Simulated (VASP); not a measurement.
# NaHg2 (P1) in VASP: a series of runs

NaHg2 is run at these levels: PBEsol; tasks: single point.

Everything below comes from runs of VASP 6.6.1. Logs are shortened: lines on timing, memory, paths and dates and some standing lists are left out, and cuts for length are marked.

**1. The cell of the first run**

The typed cell holds 3 atoms: a = 5.029 Å, b = 5.029 Å, c = 3.230 Å, α = 90.00°, β = 90.00°, γ = 120.00°.

**2. Single point, PBEsol**

Contents of INCAR:

```
  PREC = Accurate
  ENCUT = 520
  EDIFF = 1E-7
  ISMEAR = -1
  SIGMA = 0.08
  LREAL = False
  LASPH = True
  NELM = 100
  ALGO = Normal
  ISIF = 2
  LWAVE = False
  LCHARG = True
  GGA = PS
  LELF = True
  LVHAR = True
  NBANDS = 22
```

Contents of KPOINTS:

```
regular mesh
0
Gamma
  5 5 6
```

Contents of POSCAR:

```
NaHg2
1.0
    5.0290000000      0.0000000000      0.0000000000
   -2.5145000000      4.3552417556      0.0000000000
    0.0000000000      0.0000000000      3.2304000000
Na Hg
1 2
Direct
    0.0144561532     -0.0089127085     -0.0159361070
    0.3316956065      0.6654930226      0.5162763125
    0.6666474428      0.3355283316      0.4855500867
```

Potentials or basis: VASP PAW PBE potentials, release 64 (Na_pv, Hg).

The run is started by

```
$ cat potpaw_PBE.64/Na_pv/POTCAR potpaw_PBE.64/Hg/POTCAR > POTCAR
$ mpirun -np 1 vasp_std > vasp.out
```

OUTCAR:

```text
PREC = Accurate
   ENCUT = 520
   EDIFF = 1E-7
   ISMEAR = -1
   LREAL = False
   LASPH = True
   NELM = 100
   ISIF = 2
   GGA = PS

 ion  position               nearest neighbor table
   1  0.014  0.991  0.984-   2 3.18   3 3.27   3 3.27   3 3.28   3 3.28   2 3.29   2 3.30
   2  0.332  0.665  0.516-   3 2.90   3 2.90   3 2.92   1 3.18   1 3.29   1 3.30
   3  0.667  0.336  0.486-   2 2.90   2 2.90   2 2.92   1 3.27   1 3.27   1 3.28   1 3.28

  LATTYP: Found a hexagonal cell.
 ALAT       =     5.0290000000
 C/A-ratio  =     0.6423543448

  Lattice vectors:

 A1 = (   5.0290000000,   0.0000000000,   0.0000000000)
 A2 = (  -2.5145000000,   4.3552417556,   0.0000000000)
 A3 = (   0.0000000000,   0.0000000000,   3.2304000000)

Analysis of symmetry for initial positions (statically):
=====================================================================
 Subroutine PRICEL returns:
 Original cell was already a primitive cell.

 Routine SETGRP: Setting up the symmetry group for a
 hexagonal supercell.

 Subroutine GETGRP returns: Found  1 space group operations
 (whereof  1 operations were pure point group operations)
 out of a pool of 24 trial point group operations.

The static configuration has the point symmetry C_1 .

Analysis of symmetry for dynamics (positions and initial velocities):
=====================================================================
 Subroutine PRICEL returns:
 Original cell was already a primitive cell.

 Routine SETGRP: Setting up the symmetry group for a
 hexagonal supercell.

 Subroutine GETGRP returns: Found  1 space group operations
 (whereof  1 operations were pure point group operations)
 out of a pool of 24 trial point group operations.

The dynamic configuration has the point symmetry C_1 .

 Subroutine INISYM returns: Found  1 space group operations
 (whereof  1 operations are pure point group operations),
 and found     1 'primitive' translations

----------------------------------------------------------------------------------------

                                     Primitive cell

  volume of cell :      70.7539

  direct lattice vectors                    reciprocal lattice vectors
     5.029000000  0.000000000  0.000000000     0.198846689  0.114804190  0.000000000
    -2.514500000  4.355241756  0.000000000     0.000000000  0.229608379  0.000000000
     0.000000000  0.000000000  3.230400000     0.000000000  0.000000000  0.309559188

  length of vectors
     5.029000000  5.029000000  3.230400000     0.229608379  0.229608379  0.309559188

  position of ions in fractional coordinates (direct lattice)
     0.014456153  0.991087292  0.984063893
     0.331695606  0.665493023  0.516276312
     0.666647443  0.335528332  0.485550087

  ion indices of the primitive-cell ions
   primitive index   ion index
                 1           1
                 2           2
                 3           3

----------------------------------------------------------------------------------------

 KPOINTS: regular mesh

Automatic generation of k-mesh.
 Grid dimensions read from file:
 generate k-points for:    5    5    6

 Generating k-lattice:

  Cartesian coordinates                     Fractional coordinates (reciprocal lattice)
     0.039769338  0.022960838  0.000000000     0.200000000  0.000000000  0.000000000
     0.000000000  0.045921676  0.000000000     0.000000000  0.200000000  0.000000000
     0.000000000  0.000000000  0.051593198     0.000000000  0.000000000  0.166666667

  Length of vectors
     0.045921676  0.045921676  0.051593198

  Shift w.r.t. Gamma in fractional coordinates (k-lattice)
     0.000000000  0.000000000  0.000000000

 Subroutine IBZKPT returns following result:
 ===========================================

 Found     76 irreducible k-points:

 Following reciprocal coordinates:
            Coordinates               Weight
  0.000000  0.000000  0.000000      1.000000
  0.200000 -0.000000  0.000000      2.000000
  0.000000  0.200000  0.000000      2.000000
 -0.200000  0.200000  0.000000      2.000000
  0.400000  0.000000  0.000000      2.000000
  0.000000  0.400000  0.000000      2.000000
[... 16 lines left out ...]
 -0.400000  0.400000  0.166667      2.000000
 -0.400000 -0.000000  0.166667      2.000000
 [... further k-points ...]
   k-points           NKPTS =     76   k-points in BZ     NKDIM =     76   number of bands    NBANDS=     22
   number of dos      NEDOS =    301   number of ions     NIONS =      3
   total plane-waves  NPLWV =  38400
   dimension x,y,z NGX =    40 NGY =   40 NGZ =   24
   dimension x,y,z NGXF=    80 NGYF=   80 NGZF=   48
   ions per type =               1   2
   NGX,Y,Z   is equivalent  to a cutoff of  13.22, 13.22, 12.35 a.u.
   NGXF,Y,Z  is equivalent  to a cutoff of  26.45, 26.45, 24.70 a.u.
 SYSTEM =  unknown system
   PREC   = accura    normal or accurate (medium, high low for compatibility)
   ISTART =      0    job   : 0-new  1-cont  2-samecut
   ICHARG =      2    charge: 1-file 2-atom 10-const
   ISPIN  =      1    spin polarized calculation?
   LNONCOLLINEAR =      F non collinear calculations
   LSORBIT =      F    spin-orbit coupling
   LASPH  =      T    aspherical Exc in radial PAW
   ENCUT  =  520.0 eV  38.22 Ry    6.18 a.u.   9.35  9.35  6.01*2*pi/ulx,y,z
   NELM   =    100;   NELMIN=  2; NELMDL= -5     # of ELM steps
   EDIFF  = 0.1E-06   stopping-criterion for ELM
   LREAL  =      F    real-space projection
   EDIFFG = 0.1E-05   stopping-criterion for IOM
   NSW    =      0    number of steps for IOM
   IBRION =     -1    ionic relax: 0-MD 1-quasi-New 2-CG
   NFREE  =      0    steps in history (QN), initial steepest desc. (CG)
   ISIF   =      2    stress and relaxation
   ISYM   =      2    0-nonsym 1-usesym 2-fastsym
   POTIM  = 0.5000    time-step for ionic-motion
   TEBEG  =    0.0;   TEEND  =   0.0 temperature during run
   PSTRESS=    0.0 pullay stress
   NELECT =      31.0000    total number of electrons
   NUPDOWN=      -1.0000    fix difference up-down
   EMIN   =  10.00;   EMAX   =-10.00  energy-range for DOS
   EFERMI =   0.00;   METHOD = LEGACY
   ISMEAR =    -1;   SIGMA  =   0.08  broadening in eV -4-tet -1-fermi 0-gaus
   EFERMI_NEDOS =   21; number of points for ismear=-14 and -15
   IALGO  =     38    algorithm
   IMIX   =      4    mixing-type and parameters
     AMIX     =   0.40;   BMIX     =  1.00
     AMIX_MAG =   1.60;   BMIX_MAG =  1.00
  volume/ion in A,a.u.               =      23.58       159.16
  Fermi-wavevector in a.u.,A,eV,Ry     =   1.243403  2.349691 21.035309  1.546052
  Thomas-Fermi vector in A             =   2.377716
   LORBIT       =      0    0 simple, 1 ext, 2 COOP (PROOUT), +10 PAW based schemes
   GGA     = PS    functional components
   LHFCALC =     F    Hartree Fock is set to
   AEXX    =    0.0000 exact exchange contribution
   IVDW    =     0    specifies the selected vdW correction
   LEPSILON=     F    determine dielectric tensor
   LRPA    =     F    only Hartree local field effects (RPA)
 non-spin polarized calculation
  energy-cutoff  :      520.00
  volume of cell :       70.75
 maximum number of plane-waves:      1944
 NGX is ok and might be reduce to    40
   NGX = 19   NGY = 19   NGZ = 13

 number of electron      30.9999998 magnetization

 Free energy of the ion-electron system (eV)
  ---------------------------------------------------
  ext. energy  EPLUGINS =         0.00000000
  ---------------------------------------------------
  free energy    TOTEN  =        -3.37005237 eV

  energy without entropy =       -3.35563331  energy(sigma->0) =       -3.36284284

 E-fermi :   2.3625     XC(G=0):  -9.9434

 val. band max:        2.3288331602   @ k =   0.4000   0.0000   0.1667
 cond. band min:       2.4921820131   @ k =   0.0000   0.0000   0.1667
 fundamental gap:      0.1633488529
 Fermi energy:         2.3625087349

 k-point     1 :       0.0000    0.0000    0.0000
  band No.  band energies     occupation
      1     -21.9416      2.00000
      2     -21.9411      2.00000
      3     -21.9383      2.00000
      4      -6.0119      2.00000
      5      -5.5569      2.00000
      6      -5.0543      2.00000
[... 14 lines left out ...]
     21       9.8889      0.00000
     22      13.1899      0.00000

 k-point     2 :       0.2000   -0.0000    0.0000
  band No.  band energies     occupation
      1     -21.9417      2.00000
      2     -21.9416      2.00000
      3     -21.9383      2.00000
      4      -5.7818      2.00000
      5      -5.5035      2.00000
      6      -5.2947      2.00000
[... 14 lines left out ...]
     21      10.2825      0.00000
     22      13.1954      0.00000

 k-point     3 :       0.0000    0.2000    0.0000
  band No.  band energies     occupation
      1     -21.9422      2.00000
      2     -21.9412      2.00000
      3     -21.9383      2.00000
      4      -5.7817      2.00000
      5      -5.5045      2.00000
      6      -5.2878      2.00000
[... 14 lines left out ...]
     21      10.2789      0.00000
     22      13.1952      0.00000

 k-point     4 :      -0.2000    0.2000    0.0000
  band No.  band energies     occupation
      1     -21.9421      2.00000
      2     -21.9412      2.00000
      3     -21.9383      2.00000
      4      -5.7820      2.00000
      5      -5.5036      2.00000
      6      -5.2942      2.00000
[... 14 lines left out ...]
     21      10.2827      0.00000
     22      13.1962      0.00000

 k-point     5 :       0.4000    0.0000    0.0000
  band No.  band energies     occupation
      1     -21.9427      2.00000
      2     -21.9418      2.00000
      3     -21.9383      2.00000
      4      -5.6407      2.00000
      5      -5.4610      2.00000
      6      -5.4289      2.00000
[... 417 lines left out ...]
 k-point    22 :       0.0000    0.4000    0.1667
  band No.  band energies     occupation
      1     -21.9589      2.00000
      2     -21.9405      2.00000
      3     -21.9389      2.00000
      4      -5.5791      2.00000
      5      -5.4169      2.00000
      6      -5.3635      2.00000
[... 14 lines left out ...]
     21      10.1466      0.00000
     22      12.0602      0.00000

 k-point    23 :      -0.4000    0.4000    0.1667
  band No.  band energies     occupation
      1     -21.9589      2.00000
      2     -21.9404      2.00000
      3     -21.9389      2.00000
      4      -5.6080      2.00000
      5      -5.4348      2.00000
      6      -5.3364      2.00000
[... 14 lines left out ...]
     21      10.1509      0.00000
     22      12.0754      0.00000

 k-point    24 :      -0.4000   -0.0000    0.1667
  band No.  band energies     occupation
      1     -21.9589      2.00000
      2     -21.9400      2.00000
      3     -21.9393      2.00000
      4      -5.6061      2.00000
      5      -5.4341      2.00000
      6      -5.3335      2.00000
[... 14 lines left out ...]
     21      10.1262      0.00000
     22      12.0792      0.00000

 [... further k-points ...]
[... 5 lines left out ...]
  --------------------------------------------------------------------------------------
  -------------------------------------------------------------------------------------
  Total        0.1790419      0.0755551     -0.5368668     -0.0094202      0.0128468     -0.0220113
  in kB        4.0542927      1.7108971    -12.1570145     -0.2133146      0.2909071     -0.4984314
  external PRESSURE =      -2.1306082 kB  Pullay stress =       0.0000000 kB

 VOLUME and BASIS-vectors are now :
 -----------------------------------------------------------------------------
  energy-cutoff  :      520.00
  volume of cell :       70.75
      direct lattice vectors                 reciprocal lattice vectors
     5.029000000  0.000000000  0.000000000     0.198846689  0.114804190  0.000000000
    -2.514500000  4.355241756  0.000000000     0.000000000  0.229608379  0.000000000
     0.000000000  0.000000000  3.230400000     0.000000000  0.000000000  0.309559188

 POSITION                                       TOTAL-FORCE (eV/Angst)
 -----------------------------------------------------------------------------------
     -2.41939      4.31642      3.17892        -0.138669      0.058707      0.050600
     -0.00529      2.89838      1.66778         0.075717      0.017649     -0.058065
      2.50888      1.46131      1.56852         0.062952     -0.076355      0.007466
 -----------------------------------------------------------------------------------
    total drift:                               -0.000142      0.000138      0.001053

  FREE ENERGIE OF THE ION-ELECTRON SYSTEM (eV)
  ---------------------------------------------------
  free  energy   TOTEN  =        -3.3700523693 eV

  energy  without entropy=       -3.3556333131  energy(sigma->0) =       -3.36284284
```

It took 31 s on 1 thread of Intel Xeon 6975P-C (Granite Rapids), shared host; peak memory 0.25 GiB.

Results:

```yaml
Free_energy: -3.3701 eV
Pressure: -0.2 GPa
Largest_force: 0.159 eV/Å
Band_gap_on_the_k_mesh: zero (an odd number of electrons rules out a gap without spin polarisation)
```

Forces in eV/Å, atoms in the order of the input:
```
Na  -0.139  0.059  0.051
Hg   0.076  0.018 -0.058
Hg   0.063 -0.076  0.007
```

Stress tensor (GPa, compression positive):
```
 0.41 -0.02 -0.05
-0.02  0.17  0.03
-0.05  0.03 -1.22
```

Levels at points of the mesh, in eV from the Fermi level:
| k point | band 14 | band 15 | band 16 | band 17 | band 18 | band 19 |
| --- | --- | --- | --- | --- | --- | --- |
| (0.00, 0.00, 0.00) | -6.39 | -0.14 | 1.15 | 1.20 | 3.69 | 3.75 |
| (0.00, 0.00, 0.50) | -3.98 | -2.27 | 2.85 | 3.99 | 4.04 | 4.05 |

Caveat: the PAW data sets were made with another functional, which shifts forces and pressure a little; spin-orbit coupling is left out, which moves the levels of the heavy elements.

[end of part 1 of 2]

The gap in the log of VASP goes by the Fermi energy; the results here count the filled bands.